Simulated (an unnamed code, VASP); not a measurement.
# CO2: VASP beside the unnamed code

Wanted: the spread between two codes on one cell, functional and k mesh. The structure shown comes from an earlier run, which isn't shown and may have moved the atoms alone.

Method: plane waves, with VASP 6.6.1 beside it; PBEsol, in the unnamed code.

## 1. Set-up

Symmetry: I-42d, No. 122, tetragonal system. Conventional cell: a = 3.918 Å, b = 3.918 Å, c = 5.936 Å, α = 90.00°, β = 90.00°, γ = 90.00°. C has 4 O at 1.39 Å nearest. O has 2 C at 1.39 Å nearest. Farther neighbours and most contacts between anions are not listed.

Coordinates:

```cif
data_structure
_symmetry_space_group_name_H-M 'I-42d'
_symmetry_Int_Tables_number 122
_cell_length_a 3.9182
_cell_length_b 3.9182
_cell_length_c 5.9360
_cell_angle_alpha 90.000
_cell_angle_beta 90.000
_cell_angle_gamma 90.000
_cell_volume 91.13
loop_
_atom_site_label
_atom_site_type_symbol
_atom_site_symmetry_multiplicity
_atom_site_Wyckoff_symbol
_atom_site_fract_x
_atom_site_fract_y
_atom_site_fract_z
_atom_site_occupancy
C1 C 4 a 0.00000 0.50000 0.25000 1
O1 O 8 d 0.75000 0.33275 0.37500 1
```

## 2. The unnamed code: elastic constants, PBEsol

The unnamed code runs on its default PAW (the set named soft_2) files.

Elastic constants are differences of stresses under small strains, so they test the stress and the mesh.

The input, input.yaml:

```yaml
crystal:
  lattice:
    - [-1.9591248961, 1.9591248961, 2.9680023722]
    - [1.9591248961, -1.9591248961, 2.9680023722]
    - [1.9591248961, 1.9591248961, -2.9680023722]
  atoms:
    - { symbol: C, position: [0.75, 0.25, 0.5] }
    - { symbol: C, position: [0.0, 0.0, 0.0] }
    - { symbol: O, position: [0.7077525858, 0.125, 0.0827525858] }
    - { symbol: O, position: [0.0422474142, 0.625, 0.9172474142] }
    - { symbol: O, position: [0.375, 0.2922474142, 0.4172474142] }
    - { symbol: O, position: [0.875, 0.9577525858, 0.5827525858] }
kpoints:
  mp_grid: { grid: [8, 8, 8] }
hamiltonian:
  xc: pbesol
scf:
  occupations: { method: gaussian, width: 0.02 }
output:
  forces: true
  stress: true
  eigenvalues: true
elastic:
  mode: relaxed_ion
  stencil: two_point
```

Launch:

```bash
> dft run input.yaml --threads 4 --pin off --max-ram 16384MiB --backend cpu --events-out ev --progress --plain --runs-dir out
```

Numbers of over 12 decimals in the logs are rounded to 6 here.

Log:

```text
Engine: dft, aarch64-unknown-linux-gnu
Pseudopotentials: kind: paw
Pseudopotential: C, paw, valence charge 4, recommended cutoff 420 eV (normal), C.paw
Pseudopotential: O, paw, valence charge 6, recommended cutoff 420 eV (normal), O.paw
Functional definition: PBEsol
  exchange = pbesol_x
  correlation = pbesol_c
Crystal: 6 atoms, lattice volume = 45.567 Å³
Basis set: ecut = 420 eV, 901 PW (Γ), exchange–correlation on 60×60×60 points (8 copies of the dense FFT grid, shifted against one another)
Bands: 22, of which v1, the nominal top of the filled ones, is band 16 counted from 1 (15 counted from 0)
Symmetry: 8 space group operations
Space group: I-42d (ITA 122), of the structure as read, at distance tolerance 3.6e-5 Å
k-points: 59 of 512 (time reversal used)
Non-local potential: C, projectors of the file, l = 0: 2, l = 1: 2, l = 2: 1
Non-local potential: O, projectors of the file, l = 0: 2, l = 1: 2, l = 2: 1
PAW form: soft (Blöchl's): semilocal exchange-correlation on the pseudo side does not see the compensation charge
PAW frozen core: C, regenerated for the run's functional, and the local potential with it (the file was generated under x = pbe(κ = 0.804, μ = 0.219515), c = pbe(β = 0.066725))
PAW frozen core: O, regenerated for the run's functional, and the local potential with it (the file was generated under x = pbe(κ = 0.804, μ = 0.219515), c = pbe(β = 0.066725))
PAW one-centre angular grid: C, 110 points (default); XC on 64 Gauss nodes
PAW one-centre angular grid: O, 110 points (default); XC on 64 Gauss nodes
Initial density: superposition of atomic densities (neutral atoms: chi_scale 0, normalization atom), corrected by the library's trained network
Initial wavefunctions: pseudopotential atomic-orbital guess
Functional: x = pbesol(κ = 0.804, μ = 0.123457), c = pbesol(β = 0.046)
SCF iter   1: F=—  HF=-2732.695762 eV  |F-HF|=—  |Δ(HF+E_count)|=         —  Δρ=1.03e-2  dr2=3.11e-2  ethr=1.77e-3  ⟨swp⟩=6.0  Hψ=5864  notcnv=0
preconditioner: auto → none  [insulator: Δε(μ)=7.610 eV  Ē_g=19.175 eV  σ=0.020 eV  W_gap=1.00  n_scr=14 (ndim 8)  ℏωp=31.1 eV  f_vac=0.030  D(μ)=0.00/eV (n_scr^D=0)  ε∞_Penn≈3.6]
SCF iter   2: F=—  HF=-2732.686885 eV  |F-HF|=—  |Δ(HF+E_count)|=   8.88e-3  Δρ=2.71e-3  dr2=1.88e-3  ethr=9.73e-5  ⟨swp⟩=2.9  Hψ=2926  notcnv=0  defer=112
SCF iter   3: F=—  HF=-2732.686839 eV  |F-HF|=—  |Δ(HF+E_count)|=   4.57e-5  Δρ=1.18e-3  dr2=2.90e-4  ethr=5.88e-6  ⟨swp⟩=2.0  Hψ=2233  notcnv=0  defer=112
SCF iter   4: F=—  HF=-2732.686884 eV  |F-HF|=—  |Δ(HF+E_count)|=   4.50e-5  Δρ=4.18e-4  dr2=1.58e-5  ethr=9.06e-7  ⟨swp⟩=2.0  Hψ=1890  notcnv=0  defer=112
SCF iter   5: F=—  HF=-2732.686917 eV  |F-HF|=—  |Δ(HF+E_count)|=   3.30e-5  Δρ=3.85e-5  dr2=1.91e-7  ethr=4.94e-8  ⟨swp⟩=2.5  Hψ=2233  notcnv=0  defer=112
SCF iter   6: F=—  HF=-2732.686918 eV  |F-HF|=—  |Δ(HF+E_count)|=   6.60e-7  Δρ=5.66e-6  dr2=4.22e-9  ethr=5.97e-10  ⟨swp⟩=2.1  Hψ=1891  notcnv=0  defer=112
SCF iter   7: F=—  HF=-2732.686918 eV  |F-HF|=—  |Δ(HF+E_count)|=   7.47e-9  Δρ=3.70e-7  dr2=3.66e-11  ethr=1.32e-11  ⟨swp⟩=2.1  Hψ=2118  notcnv=0  defer=112
SCF iter   8: F=—  HF=-2732.686918 eV  |F-HF|=—  |Δ(HF+E_count)|=  1.64e-11  Δρ=4.64e-8  dr2=4.16e-13  ethr=1.14e-13 (applied; sched 1.00e-12)  ⟨swp⟩=2.1  Hψ=1957  notcnv=0  defer=112
SCF iter   9: F=-2732.686918 eV  HF=-2732.686918 eV  |F-HF|=4.55e-13  |Δ(HF+E_count)|=    0.00e0  Δρ=5.29e-9  dr2=6.72e-15  ethr=1.00e-12  ⟨swp⟩=9.2  Hψ=5540  notcnv=0
SCF 1 converged in 9 iterations: F = -2732.686918 eV  dr2 = 6.72e-15
  greatest PAW one-centre occupation: 0.864 electrons in one spin orbital (limit 2), on the O atom at site 5 (counted from 0), in its partial waves of l = 0
relax step   1: F+E_penalty+E_count = -2732.68691801 eV  Δ(F+E_penalty+E_count) = +0.000e0 eV  max|allowed force component| = 1.335e-4 eV/Å  Δτ_max = 0.0000 Å  (9 SCF iters, accepted)
[...]
relax step   2: F+E_penalty+E_count = -2732.68684934 eV  Δ(F+E_penalty+E_count) = -5.640e-5 eV  max|allowed force component| = 1.560e-3 eV/Å  Δτ_max = 0.0008 Å  (8 SCF iters, accepted)
[...]
relax step   3: F+E_penalty+E_count = -2732.68684960 eV  Δ(F+E_penalty+E_count) = -2.572e-7 eV  max|allowed force component| = 3.584e-4 eV/Å  Δτ_max = 0.0001 Å  (6 SCF iters, accepted)
[...]
relax step   4: F+E_penalty+E_count = -2732.68684961 eV  Δ(F+E_penalty+E_count) = -1.264e-8 eV  max|allowed force component| = 2.146e-6 eV/Å  Δτ_max = 0.0000 Å  (6 SCF iters, accepted)
iter 1 solved again at ethr=1.00e-12 eV; its pass at ethr=3.10e-3 eV (dr2=2.34e-14 eV) is discarded
SCF iter   1: F=—  HF=-2732.686849 eV  |F-HF|=—  |Δ(HF+E_count)|=         —  Δρ=1.40e-8  dr2=1.70e-14  ethr=1.00e-12  ⟨swp⟩=2.6  Hψ=12573  notcnv=0
SCF iter   2: F=-2732.686850 eV  HF=-2732.686850 eV  |F-HF|=9.09e-13  |Δ(HF+E_count)|=   1.20e-7  Δρ=7.75e-9  dr2=6.84e-15  ethr=1.00e-12  ⟨swp⟩=5.0  Hψ=7907  notcnv=0
SCF 49 converged in 2 iterations: F = -2732.686850 eV  dr2 = 6.84e-15
SCF converged after 6 iterations
Free energy (F): -2732.686918 eV
Harris-Foulkes:  -2732.686918 eV  (|F-HF|=0.00e0)
Internal energy: -2732.686918 eV  (E = F + TS)
E sigma→0 (E₀):  -2732.686918 eV
Fermi energy:    9.160251 eV
--- Per-component energies (eV) ---
  E_band       = -107.475578
  E_kinetic    = 882.053288
  E_local      = -1734.036147  (includes V_loc(G=0)·N_el)
  E_nonlocal   = 245.936879
  E_hartree    = 572.526493
  E_xc         = -383.608557
  E_vxc        = -488.522130  (∫ρ·V_xc dr)
  E_paw        = -801.430030  (= ΣΔE_a)
  E_vpaw       = -157.970517  (= ΣTr[D̂ρ^β])
  E_aug_tail   = 0.010066  (compensation charges beyond the density's cutoff)
  E_ewald      = -1514.322262
  E_core_change = 0.183353  (= ΣΔE_core)
  E_smearing   = -0.000000  (= −TS)
  E_closure    = 0.000000  (closes the sum)
  Σ components = -2732.686918   (vs F -2732.686918, Δ=0.00e0)
--- Forces (eV/Å), atoms counted from 1 ---
  atom   1  C     -0.00000000    -0.00000000    -0.00000000
  atom   2  C     -0.00000000     0.00000000    -0.00000000
  atom   3  O     -0.00000000     0.00000016    -0.00000000
  atom   4  O     -0.00000000    -0.00000016    -0.00000000
  atom   5  O     -0.00000016    -0.00000000    -0.00000000
  atom   6  O      0.00000016    -0.00000000    -0.00000000
  max |Σ_I F_I| component: 2.08e-16 eV/Å
--- Stress (GPa, compression-positive) ---
       -0.016676       0.000000       0.000000
        0.000000      -0.016676      -0.000000
       -0.000000      -0.000000      -0.009688
  P = ⅓ Tr σ = -0.0143 GPa (-0.143 kbar)
--- Band table (eV; the first three rows and the last of 59) ---
  k-point 0: bands = [... 12 lower, 4.0523, 4.4486, 4.4486, 4.9154, 12.9843, 14.8069, 14.8127, 14.8127, ... 2 higher]
  k-point 1: bands = [... 12 lower, 4.1879, 4.2070, 4.3432, 4.7516, 13.1626, 14.7987, 14.9667, 15.1618, ... 2 higher]
  k-point 2: bands = [... 12 lower, 4.1148, 4.1315, 4.5244, 4.6866, 13.4896, 14.7363, 15.5132, 15.5534, ... 2 higher]
  k-point 58: bands = [... 12 lower, 2.4278, 2.4278, 5.3154, 5.3154, 14.3004, 14.3004, 16.2391, 16.2391, ... 2 higher]
--- Elastic constants: 4 strain directions × 2 members + reference (group order 8) ---
  dense FFT box of the reference and of every strained cell: 30×30×30
  strains applied: 11, 33, 23, 12; error gains: componentwise 1.00 (the most a stress slope's error grows in a printed constant), spectral 1.41 (1 for all six strains in a standard setting)
  reference relaxed by the batch: 3 steps; max|allowed force component| 1.34e-4 eV/Å at the deck's positions, 1.50e-7 at the last accepted step, 1.59e-7 by the solve of record
  largest displacement 5.5e-6 Å; the constants are those of the deck's cell at these positions:
  atoms:
    - { symbol: C, position: [0.75, 0.250000, 0.5] }
    - { symbol: C, position: [0, 0, 0] }
    - { symbol: O, position: [0.707754, 0.125000, 0.082754] }
    - { symbol: O, position: [0.042246, 0.625, 0.917246] }
    - { symbol: O, position: [0.375000, 0.292246, 0.417246] }
    - { symbol: O, position: [0.875000, 0.957754, 0.582754] }
  C = ∂σ_k/∂η_j (tension-positive GPa; Voigt order 11 22 33 23 13 12):
       312.578    -21.215    122.457     -0.000      0.000     -0.000
       -21.215    312.578    122.457      0.000      0.000     -0.000
       122.705    122.705    308.928     -0.000      0.000      0.000
         0.000     -0.000     -0.000    169.312      0.000      0.000
         0.000      0.000      0.000      0.000    169.312     -0.000
         0.000     -0.000      0.000      0.000     -0.000    109.658
  reference stress σ⁰ (GPa):      0.017      0.017      0.010      0.000      0.000     -0.000
  C* (energy form; C + prestress term) asymmetry max|C*_kj − C*_jk| = 2.413e-1 GPa — a small one proves nothing (zero by symmetry where the batch's group is 432, −43m or m−3m); a large one is finite-difference/SCF noise where every solve meets its electron count
  moduli (Voigt/Reuss/Hill, GPa): K = 153.55/143.13/148.34   G = 137.00/118.23/127.62   E = 297.53   ν = 0.166
  mechanically stable: yes (min eigenvalue of sym C = 109.66 GPa)
  strain η (Voigt 11):  stress-route row diagonal C_11 = 312.58 GPa, energy-path curvature d²(F+E_count+ΔE)/dδ²/Ω₀ = 312.91 GPa
         δ    σ_11 (GPa)             F (eV)   n_scf  n_hpsi   n_pw
    -2.000e-3      -0.6112       -2732.6867099       2   21183    906   relax 6 steps, max|allowed force component| 1.34e-7 eV/Å
     2.000e-3       0.6392       -2732.6867157       2   21182    907   relax 3 steps, max|allowed force component| 2.89e-6 eV/Å
  strain η (Voigt 33):  stress-route row diagonal C_33 = 308.93 GPa, energy-path curvature d²(F+E_count+ΔE)/dδ²/Ω₀ = 308.97 GPa
         δ    σ_33 (GPa)             F (eV)   n_scf  n_hpsi   n_pw
    -2.000e-3      -0.6106       -2732.6867194       2   13060    906   relax 3 steps, max|allowed force component| 2.01e-8 eV/Å
     2.000e-3       0.6251       -2732.6868284       2   13065    906   relax 3 steps, max|allowed force component| 9.37e-8 eV/Å
  strain η (Voigt 23):  stress-route row diagonal C_44 = 169.31 GPa, energy-path curvature d²(F+E_count+ΔE)/dδ²/Ω₀ = 169.60 GPa
         δ    σ_23 (GPa)             F (eV)   n_scf  n_hpsi   n_pw
    -2.000e-3      -0.3386       -2732.6868227       2   33379    906   relax 7 steps, max|allowed force component| 1.08e-5 eV/Å
     2.000e-3       0.3386       -2732.6868227       2   33450    906   relax 6 steps, max|allowed force component| 6.44e-6 eV/Å
  strain η (Voigt 12):  stress-route row diagonal C_66 = 109.66 GPa, energy-path curvature d²(F+E_count+ΔE)/dδ²/Ω₀ = 110.25 GPa
         δ    σ_12 (GPa)             F (eV)   n_scf  n_hpsi   n_pw
    -2.000e-3      -0.2193       -2732.6868496       2   21121    906   relax 5 steps, max|allowed force component| 4.85e-5 eV/Å
     2.000e-3       0.2193       -2732.6868496       2   21123    906   relax 4 steps, max|allowed force component| 2.15e-6 eV/Å
```

Elapsed: 1.9 min, on 4 threads of Arm Neoverse V1, shared host; peak memory 0.48 GiB.

Reading the cycles: dr2 is the Hartree energy of the density residual (eV), the measure of convergence; HF is the Harris–Foulkes estimate of the energy, which meets the free energy F at convergence.

(Continued in part 2 of 2.)

[Lines on the potential files, build, host, timing and source positions are cut from VASP's logs without a mark.]

[Logs are printed without paths, hosts, clocks, repeated set-up lines and the standing remarks that a program may print on its own settings, such as how far it seeks lower states.]

[Hosts, paths, dates, database ids (printed as entryN), source tags and the programs' standing remarks are cut or masked in the printed files.]

[VASP runs that did not converge can be left out without a line of their own.]
